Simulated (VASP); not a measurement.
# How speed settings and precision settings change a VASP run on MnF2, part 2 of 4

A convergence test on MnF2: the speed settings and precision settings. The series runs use PBEsol. The start is a cell from a database of measured crystal structures.

VASP 6.6.1; PBEsol, spin-polarised from a ferromagnetic start; plane waves and PAW (Mn_pv, F).

Still holding for the runs below: The magnetic state follows from one typed start and may not be the lowest. Experiment finds antiferromagnetic order in this phase (below 68 K, arxiv:0910.3137), so this ferromagnetic run describes another state.

So far. Step 2 (Speed settings: KPAR = 1, NCORE = 1): The series starts at -6.7726 eV an atom and -0.64 GPa, after 15 cycles in 63 s. Step 3 (Speed settings: KPAR = 1, NCORE = 2): Against the first of the series the energy stays within 0.01 meV an atom and the pressure within 0.01 GPa, after 15 cycles in 57 s.

### 4. Speed settings: KPAR = 1, NCORE = 8

The input, INCAR:

```
SYSTEM = MnF2
PREC = Accurate
ENCUT = 520
EDIFF = 1E-06
NELM = 100
ISMEAR = -1
SIGMA = 0.05
LREAL = .FALSE.
ALGO = Normal
GGA = PS
NBANDS = 41
ISPIN = 2
MAGMOM = 4 4 0 0 0 0
LASPH = .TRUE.
LMAXMIX = 4
LORBIT = 11
LWAVE = .FALSE.
LCHARG = .FALSE.
KPAR = 1
NCORE = 8
ISIF = 2
```

The input, POSCAR:

```
MnF2
1.0
    4.8738000000      0.0000000000      0.0000000000
    0.0000000000      4.8738000000      0.0000000000
    0.0000000000      0.0000000000      3.3107000000
Mn F
2 4
Direct
    0.0000000000      0.0000000000      0.0000000000
    0.5000000000      0.5000000000      0.5000000000
    0.3053000000      0.3053000000      0.0000000000
    0.1947000000      0.8053000000      0.5000000000
    0.6947000000      0.6947000000      0.0000000000
    0.8053000000      0.1947000000      0.5000000000
```

The input, KPOINTS:

```
Automatic mesh
0
Gamma
6 6 8
0 0 0
```

PAW data sets: Mn_pv and F (PBE family, release 64).

Launch:

```sh
$ mpirun -np 8 vasp_std
```

The log of the run:

```text
[banner, memory and clock lines left out]
running    8 mpi-ranks, on    1 nodes
[...]
[... a notice as in an earlier step ...]

 [... a notice as in an earlier step ...]

 LDA part: xc-table for (Slater+PW92), standard interpolation
 POSCAR, INCAR and KPOINTS ok, starting setup
[...]
entering main loop
       N       E                     dE             d eps       ncg     rms          rms(c)
DAV:   1     0.665220617664E+03    0.66522E+03   -0.29951E+04  8360   0.150E+03
DAV:   2     0.163746255337E+02   -0.64885E+03   -0.60503E+03  8499   0.449E+02
DAV:   3    -0.426773651339E+02   -0.59052E+02   -0.58138E+02  9448   0.147E+02
DAV:   4    -0.436640331299E+02   -0.98667E+00   -0.98487E+00  8753   0.205E+01
[...]
DAV:  13    -0.406354547188E+02   -0.42888E-04   -0.20980E-05  8722   0.298E-02    0.146E-02
DAV:  14    -0.406354559422E+02   -0.12234E-05   -0.21633E-06  7718   0.881E-03    0.663E-03
DAV:  15    -0.406354563096E+02   -0.36739E-06   -0.95879E-07  5514   0.610E-03
   1 F= -.40635456E+02 E0= -.40635456E+02  d E =-.542116E-06  mag=    10.0000
```

Run time: 69 s. Hardware: 8 MPI ranks of Intel Xeon Platinum 8259CL at 2.50GHz (Skylake/Cascade Lake), shared host; peak memory 1.1 GiB; 7.2 min of CPU time.

From OUTCAR (step 4):

```text
  Total       -0.2661350     -0.2661350     -0.4056854     -0.0000000      0.0000000      0.0000000
  in kB       -5.4219721     -5.4219721     -8.2650361     -0.0000000      0.0000000      0.0000000
  external PRESSURE =      -6.3696601 kB  Pullay stress =       0.0000000 kB

 POSITION                                       TOTAL-FORCE (eV/Angst)
 -----------------------------------------------------------------------------------
      0.00000      0.00000      0.00000         0.000000      0.000000     -0.000000
      2.43690      2.43690      1.65535         0.000000      0.000000     -0.000000
      1.48797      1.48797      0.00000         0.001157      0.001157     -0.000000
      0.94893      3.92487      1.65535        -0.001157      0.001157     -0.000000
      3.38583      3.38583      0.00000        -0.001157     -0.001157      0.000000
      3.92487      0.94893      1.65535         0.001157     -0.001157     -0.000000
 -----------------------------------------------------------------------------------
    total drift:                                0.000000      0.000000      0.000000

  FREE ENERGIE OF THE ION-ELECTRON SYSTEM (eV)
  ---------------------------------------------------
  free  energy   TOTEN  =       -40.6354563096 eV

  energy  without entropy=      -40.6354557675  energy(sigma->0) =      -40.63545604

[... 2 parts as in an earlier step ...]

[... 2 further parts left out ...]
[key lines of the parts left out:]
E-fermi :   3.7970
```

Against the first of the series the energy stays within 0.01 meV an atom and the pressure within 0.01 GPa, after 15 cycles in 69 s.

### 5. Speed settings: KPAR = 2, NCORE = 1

INCAR, as its differences from that of step 4:

```diff
@@ -18,4 +18,4 @@
 LCHARG = .FALSE.
-KPAR = 1
-NCORE = 8
+KPAR = 2
+NCORE = 1
 ISIF = 2
```

POSCAR is that of step 4.

KPOINTS is that of step 4.

Launch:

```sh
$ mpirun -np 8 vasp_std
```

The log of the run:

```text
[banner, memory and clock lines left out]
running    8 mpi-ranks, on    1 nodes
[...]
[... a notice as in an earlier step ...]

 [... a notice as in an earlier step ...]

 LDA part: xc-table for (Slater+PW92), standard interpolation
 [... a notice as in an earlier step ...]

 POSCAR, INCAR and KPOINTS ok, starting setup
[...]
entering main loop
       N       E                     dE             d eps       ncg     rms          rms(c)
DAV:   1     0.658602249721E+03    0.65860E+03   -0.29210E+04  8952   0.139E+03
DAV:   2     0.165982518445E+02   -0.64200E+03   -0.59534E+03  8936   0.423E+02
DAV:   3    -0.426710528447E+02   -0.59269E+02   -0.58197E+02  9844   0.140E+02
[... 1 cycle as in an earlier step ...]
DAV:   5    -0.436747669469E+02   -0.10317E-01   -0.10317E-01  9256   0.198E+00    0.210E+01
DAV:   6    -0.406343100366E+02    0.30405E+01   -0.12448E+01 10524   0.288E+01    0.173E+01
[... 1 cycle as in an earlier step ...]
DAV:   8    -0.406205790106E+02    0.25777E-01   -0.13013E-01  9484   0.273E+00    0.584E+00
DAV:   9    -0.406340409244E+02   -0.13462E-01   -0.28838E-02  8956   0.155E+00    0.762E-01
DAV:  10    -0.406347986520E+02   -0.75773E-03   -0.69116E-03  9460   0.509E-01    0.148E-01
DAV:  11    -0.406352046016E+02   -0.40595E-03   -0.46186E-04  9312   0.120E-01    0.872E-02
[... 3 cycles as in an earlier step ...]
DAV:  15    -0.406354563049E+02   -0.39530E-06   -0.77831E-07  5804   0.523E-03
   1 F= -.40635456E+02 E0= -.40635456E+02  d E =-.542070E-06  mag=    10.0000
```

Elapsed: 55 s, on 8 MPI ranks; peak memory 1.5 GiB; 5.8 min of CPU time.

From OUTCAR (step 5):

```text
  Total       -0.2657504     -0.2657504     -0.4053035      0.0000000      0.0000000      0.0000000
  in kB       -5.4141370     -5.4141370     -8.2572548      0.0000000      0.0000000      0.0000000
  external PRESSURE =      -6.3618429 kB  Pullay stress =       0.0000000 kB

 POSITION                                       TOTAL-FORCE (eV/Angst)
 -----------------------------------------------------------------------------------
      0.00000      0.00000      0.00000        -0.000000     -0.000000      0.000000
      2.43690      2.43690      1.65535        -0.000000     -0.000000      0.000000
      1.48797      1.48797      0.00000         0.001162      0.001162      0.000000
      0.94893      3.92487      1.65535        -0.001162      0.001162      0.000000
      3.38583      3.38583      0.00000        -0.001162     -0.001162     -0.000000
      3.92487      0.94893      1.65535         0.001162     -0.001162      0.000000
 -----------------------------------------------------------------------------------
    total drift:                                0.000000      0.000000      0.000000

[... 5 parts as in an earlier step ...]

[... 1 further part left out ...]
[key lines of the parts left out:]
E-fermi :   3.7970
```

Against the first of the series the energy stays within 0.01 meV an atom and the pressure within 0.01 GPa, after 15 cycles in 55 s.

### 6. Speed settings: KPAR = 2, NCORE = 4

INCAR, as its differences from that of step 5:

```diff
@@ -19,3 +19,3 @@
 KPAR = 2
-NCORE = 1
+NCORE = 4
 ISIF = 2
```

POSCAR is that of step 5.

KPOINTS is that of step 5.

Launch:

```sh
$ mpirun -np 8 vasp_std
```

The log of the run:

```text
[banner, memory and clock lines left out]
running    8 mpi-ranks, on    1 nodes
[...]
[... a notice as in an earlier step ...]

 LDA part: xc-table for (Slater+PW92), standard interpolation
 POSCAR, INCAR and KPOINTS ok, starting setup
[...]
entering main loop
       N       E                     dE             d eps       ncg     rms          rms(c)
[... 1 cycle as in an earlier step ...]
DAV:   2     0.163746255332E+02   -0.64885E+03   -0.60503E+03  8499   0.449E+02
[... 1 cycle as in an earlier step ...]
DAV:   4    -0.436640331304E+02   -0.98667E+00   -0.98487E+00  8753   0.205E+01
DAV:   5    -0.436747497186E+02   -0.10717E-01   -0.10716E-01  9321   0.217E+00    0.210E+01
DAV:   6    -0.406299638986E+02    0.30448E+01   -0.14574E+01  9635   0.310E+01    0.171E+01
[... 2 cycles as in an earlier step ...]
DAV:   9    -0.406341658971E+02   -0.14790E-01   -0.30810E-02  8692   0.168E+00    0.816E-01
DAV:  10    -0.406348046443E+02   -0.63875E-03   -0.82503E-03  9034   0.573E-01    0.154E-01
DAV:  11    -0.406352019409E+02   -0.39730E-03   -0.51296E-04  8685   0.136E-01    0.914E-02
DAV:  12    -0.406354118311E+02   -0.20989E-03   -0.67352E-05  8601   0.530E-02    0.308E-02
DAV:  13    -0.406354547189E+02   -0.42888E-04   -0.20980E-05  8722   0.298E-02    0.146E-02
DAV:  14    -0.406354559422E+02   -0.12233E-05   -0.21633E-06  7718   0.881E-03    0.663E-03
DAV:  15    -0.406354563095E+02   -0.36735E-06   -0.95879E-07  5514   0.610E-03
   1 F= -.40635456E+02 E0= -.40635456E+02  d E =-.542116E-06  mag=    10.0000
```

Run time: 53 s. Hardware: 8 MPI ranks; peak memory 1.4 GiB; 5.5 min of CPU time.

OUTCAR, selected parts (step 6):

```text
  Total       -0.2661350     -0.2661350     -0.4056854      0.0000000      0.0000000      0.0000000
  in kB       -5.4219722     -5.4219722     -8.2650352      0.0000000      0.0000000      0.0000000
  external PRESSURE =      -6.3696599 kB  Pullay stress =       0.0000000 kB

 POSITION                                       TOTAL-FORCE (eV/Angst)
 -----------------------------------------------------------------------------------
      0.00000      0.00000      0.00000        -0.000000     -0.000000      0.000000
      2.43690      2.43690      1.65535        -0.000000     -0.000000      0.000000
      1.48797      1.48797      0.00000         0.001157      0.001157      0.000000
      0.94893      3.92487      1.65535        -0.001157      0.001157      0.000000
      3.38583      3.38583      0.00000        -0.001157     -0.001157     -0.000000
      3.92487      0.94893      1.65535         0.001157     -0.001157     -0.000000
 -----------------------------------------------------------------------------------
    total drift:                                0.000000      0.000000      0.000000

  FREE ENERGIE OF THE ION-ELECTRON SYSTEM (eV)
  ---------------------------------------------------
  free  energy   TOTEN  =       -40.6354563095 eV

  energy  without entropy=      -40.6354557674  energy(sigma->0) =      -40.63545604

[... 3 parts as in an earlier step ...]

[... 1 further part left out ...]
[key lines of the parts left out:]
E-fermi :   3.7970
```

Against the first of the series the energy stays within 0.01 meV an atom and the pressure within 0.01 GPa, after 15 cycles in 53 s.

### 7. Speed settings: KPAR = 8, NCORE = 1

INCAR, as its differences from that of step 6:

```diff
@@ -18,4 +18,4 @@
 LCHARG = .FALSE.
-KPAR = 2
-NCORE = 4
+KPAR = 8
+NCORE = 1
 ISIF = 2
```

POSCAR is that of step 6.

KPOINTS is that of step 6.

Launch:

```sh
$ mpirun -np 8 vasp_std
```

The log of the run:

```text
[banner, memory and clock lines left out]
running    8 mpi-ranks, on    1 nodes
[...]
[... a notice as in an earlier step ...]

 [... a notice as in an earlier step ...]

 LDA part: xc-table for (Slater+PW92), standard interpolation
 POSCAR, INCAR and KPOINTS ok, starting setup
[...]
entering main loop
       N       E                     dE             d eps       ncg     rms          rms(c)
[... 1 cycle as in an earlier step ...]
DAV:   2     0.163746255341E+02   -0.64885E+03   -0.60503E+03  8499   0.449E+02
DAV:   3    -0.426773651336E+02   -0.59052E+02   -0.58138E+02  9448   0.147E+02
DAV:   4    -0.436640331298E+02   -0.98667E+00   -0.98487E+00  8753   0.205E+01
DAV:   5    -0.436747497174E+02   -0.10717E-01   -0.10716E-01  9321   0.217E+00    0.210E+01
[...]
DAV:  13    -0.406354547184E+02   -0.42888E-04   -0.20980E-05  8722   0.298E-02    0.146E-02
DAV:  14    -0.406354559417E+02   -0.12233E-05   -0.21633E-06  7718   0.881E-03    0.663E-03
DAV:  15    -0.406354563091E+02   -0.36737E-06   -0.95879E-07  5514   0.610E-03
   1 F= -.40635456E+02 E0= -.40635456E+02  d E =-.542116E-06  mag=    10.0000
```

Wall time 52 s (8 MPI ranks); peak memory 3 GiB; 5.4 min of CPU time.

From OUTCAR (step 7):

```text
  Total       -0.2661349     -0.2661349     -0.4056855     -0.0000000      0.0000000      0.0000000
  in kB       -5.4219718     -5.4219718     -8.2650376     -0.0000000      0.0000000      0.0000000
  external PRESSURE =      -6.3696604 kB  Pullay stress =       0.0000000 kB

 POSITION                                       TOTAL-FORCE (eV/Angst)
 -----------------------------------------------------------------------------------
      0.00000      0.00000      0.00000        -0.000000      0.000000     -0.000000
      2.43690      2.43690      1.65535        -0.000000      0.000000     -0.000000
      1.48797      1.48797      0.00000         0.001157      0.001157     -0.000000
      0.94893      3.92487      1.65535        -0.001157      0.001157     -0.000000
      3.38583      3.38583      0.00000        -0.001157     -0.001157      0.000000
      3.92487      0.94893      1.65535         0.001157     -0.001157      0.000000
 -----------------------------------------------------------------------------------
    total drift:                                0.000000      0.000000      0.000000

  FREE ENERGIE OF THE ION-ELECTRON SYSTEM (eV)
  ---------------------------------------------------
  free  energy   TOTEN  =       -40.6354563091 eV

  energy  without entropy=      -40.6354557670  energy(sigma->0) =      -40.63545604

[... 3 parts as in an earlier step ...]

[... 1 further part left out ...]
[key lines of the parts left out:]
E-fermi :   3.7970
```

Against the first of the series the energy stays within 0.01 meV an atom and the pressure within 0.01 GPa, after 15 cycles in 52 s.

### 8. Speed settings: LREAL = Auto

INCAR, as its differences from that of step 7:

```diff
@@ -7,3 +7,3 @@
 SIGMA = 0.05
-LREAL = .FALSE.
+LREAL = Auto
 ALGO = Normal
@@ -19,3 +19,2 @@
 KPAR = 8
-NCORE = 1
 ISIF = 2
```

POSCAR is that of step 7.

KPOINTS is that of step 7.

Launch:

```sh
$ mpirun -np 8 vasp_std
```

The log of the run:

```text
[banner, memory and clock lines left out]
running    8 mpi-ranks, on    1 nodes
[...]
[... a notice as in an earlier step ...]

|                                                                             |
|               ----> ADVICE to this user running VASP <----                  |
|                                                                             |
|     You have a (more or less) 'small supercell' and for smaller cells       |
|     it is recommended to use the reciprocal-space projection scheme!        |
|     The real-space optimization is not efficient for small cells and it     |
|     is also less accurate ...                                               |
|     Therefore, set LREAL=.FALSE. in the INCAR file.                         |
|                                                                             |

 [... a notice as in an earlier step ...]

 LDA part: xc-table for (Slater+PW92), standard interpolation
 POSCAR, INCAR and KPOINTS ok, starting setup
[...]
entering main loop
       N       E                     dE             d eps       ncg     rms          rms(c)
DAV:   1     0.665218189525E+03    0.66522E+03   -0.29951E+04  8360   0.150E+03
DAV:   2     0.163705400875E+02   -0.64885E+03   -0.60503E+03  8499   0.449E+02
DAV:   3    -0.426811696657E+02   -0.59052E+02   -0.58138E+02  9448   0.147E+02
DAV:   4    -0.436678593025E+02   -0.98669E+00   -0.98489E+00  8753   0.205E+01
[...]
DAV:  13    -0.406384341329E+02   -0.42890E-04   -0.20983E-05  8722   0.298E-02    0.146E-02
DAV:  14    -0.406384353567E+02   -0.12238E-05   -0.21633E-06  7718   0.881E-03    0.663E-03
DAV:  15    -0.406384357247E+02   -0.36794E-06   -0.95891E-07  5514   0.610E-03
   1 F= -.40638436E+02 E0= -.40638435E+02  d E =-.541532E-06  mag=    10.0000
```

Run time: 71 s. Hardware: 8 MPI ranks; peak memory 2.8 GiB; 7.5 min of CPU time.

From OUTCAR (step 8):

```text
  Total       -0.2815120     -0.2815120     -0.4119178      0.0000000      0.0000000      0.0000000
  in kB       -5.7352492     -5.7352492     -8.3920076      0.0000000      0.0000000      0.0000000
  external PRESSURE =      -6.6208353 kB  Pullay stress =       0.0000000 kB

 POSITION                                       TOTAL-FORCE (eV/Angst)
 -----------------------------------------------------------------------------------
      0.00000      0.00000      0.00000         0.000000      0.000000      0.000000
      2.43690      2.43690      1.65535         0.000000      0.000000      0.000000
      1.48797      1.48797      0.00000        -0.000063     -0.000063      0.000000
      0.94893      3.92487      1.65535         0.000063     -0.000063      0.000000
      3.38583      3.38583      0.00000         0.000063      0.000063     -0.000000
      3.92487      0.94893      1.65535        -0.000063      0.000063      0.000000
 -----------------------------------------------------------------------------------
    total drift:                                0.000000      0.000000      0.000000

  FREE ENERGIE OF THE ION-ELECTRON SYSTEM (eV)
  ---------------------------------------------------
  free  energy   TOTEN  =       -40.6384357247 eV

  energy  without entropy=      -40.6384351831  energy(sigma->0) =      -40.63843545

[... 3 parts as in an earlier step ...]

[... 1 further part left out ...]
[key lines of the parts left out:]
E-fermi :   3.7968
```

Against the first of the series the energy moves by -0.50 meV an atom and the pressure by -0.03 GPa, after 15 cycles in 71 s.

### 9. Speed settings: NSIM = 1

INCAR, as its differences from that of step 8:

```diff
@@ -7,3 +7,3 @@
 SIGMA = 0.05
-LREAL = Auto
+LREAL = .FALSE.
 ALGO = Normal
@@ -20 +20,2 @@
 ISIF = 2
+NSIM = 1
```

POSCAR is that of step 8.

KPOINTS is that of step 8.

Launch:

```sh
$ mpirun -np 8 vasp_std
```

The log of the run:

```text
[... set-up lines as in an earlier step ...]
 entering main loop
       N       E                     dE             d eps       ncg     rms          rms(c)
DAV:   1     0.734280609491E+03    0.73428E+03   -0.28290E+04  8541   0.150E+03
DAV:   2     0.462006729015E+02   -0.68808E+03   -0.62846E+03  8302   0.458E+02
DAV:   3    -0.407897227175E+02   -0.86990E+02   -0.82517E+02  8752   0.177E+02
DAV:   4    -0.436453674331E+02   -0.28556E+01   -0.28177E+01  8962   0.337E+01
[...]
DAV:  13    -0.406354537801E+02   -0.48539E-04   -0.23922E-05  8482   0.331E-02    0.146E-02
DAV:  14    -0.406354559997E+02   -0.22195E-05   -0.24564E-06  6813   0.992E-03    0.695E-03
DAV:  15    -0.406354563135E+02   -0.31387E-06   -0.11712E-06  5272   0.681E-03
   1 F= -.40635456E+02 E0= -.40635456E+02  d E =-.542236E-06  mag=    10.0000
```

Wall time 50 s (8 MPI ranks); peak memory 2.9 GiB; 5.2 min of CPU time.

Parts of OUTCAR (step 9):

```text
  Total       -0.2676979     -0.2676979     -0.4072390     -0.0000000      0.0000000      0.0000000
  in kB       -5.4538130     -5.4538130     -8.2966864     -0.0000000      0.0000000      0.0000000
  external PRESSURE =      -6.4014375 kB  Pullay stress =       0.0000000 kB

 POSITION                                       TOTAL-FORCE (eV/Angst)
 -----------------------------------------------------------------------------------
      0.00000      0.00000      0.00000         0.000000      0.000000     -0.000000
      2.43690      2.43690      1.65535         0.000000      0.000000     -0.000000
      1.48797      1.48797      0.00000         0.001151      0.001151      0.000000
      0.94893      3.92487      1.65535        -0.001151      0.001151     -0.000000
      3.38583      3.38583      0.00000        -0.001151     -0.001151     -0.000000
      3.92487      0.94893      1.65535         0.001151     -0.001151     -0.000000
 -----------------------------------------------------------------------------------
    total drift:                                0.000000      0.000000      0.000000

  FREE ENERGIE OF THE ION-ELECTRON SYSTEM (eV)
  ---------------------------------------------------
  free  energy   TOTEN  =       -40.6354563135 eV

  energy  without entropy=      -40.6354557713  energy(sigma->0) =      -40.63545604

[... 3 parts as in an earlier step ...]

[... 1 further part left out ...]
[key lines of the parts left out:]
E-fermi :   3.7970
```

Against the first of the series the energy stays within 0.01 meV an atom and the pressure within 0.01 GPa, after 15 cycles in 50 s.

(Continued in part 3 of 4.)

[Lines on the potential files, build, host, timing and source positions are cut from VASP's logs without a mark.]

[Logs are printed without paths, hosts, clocks, repeated set-up lines and the standing remarks that a program may print on its own settings, such as how far it seeks lower states.]

[Hosts, paths, dates, database ids (printed as entryN), source tags and the programs' standing remarks are cut or masked in the printed files.]

[A measured line is paired with the nearest computed mode of its activity, which favours agreement.]

[In band tables of VASP the shares of atoms and orbitals are scaled to a sum of 1 inside the atoms' spheres.]
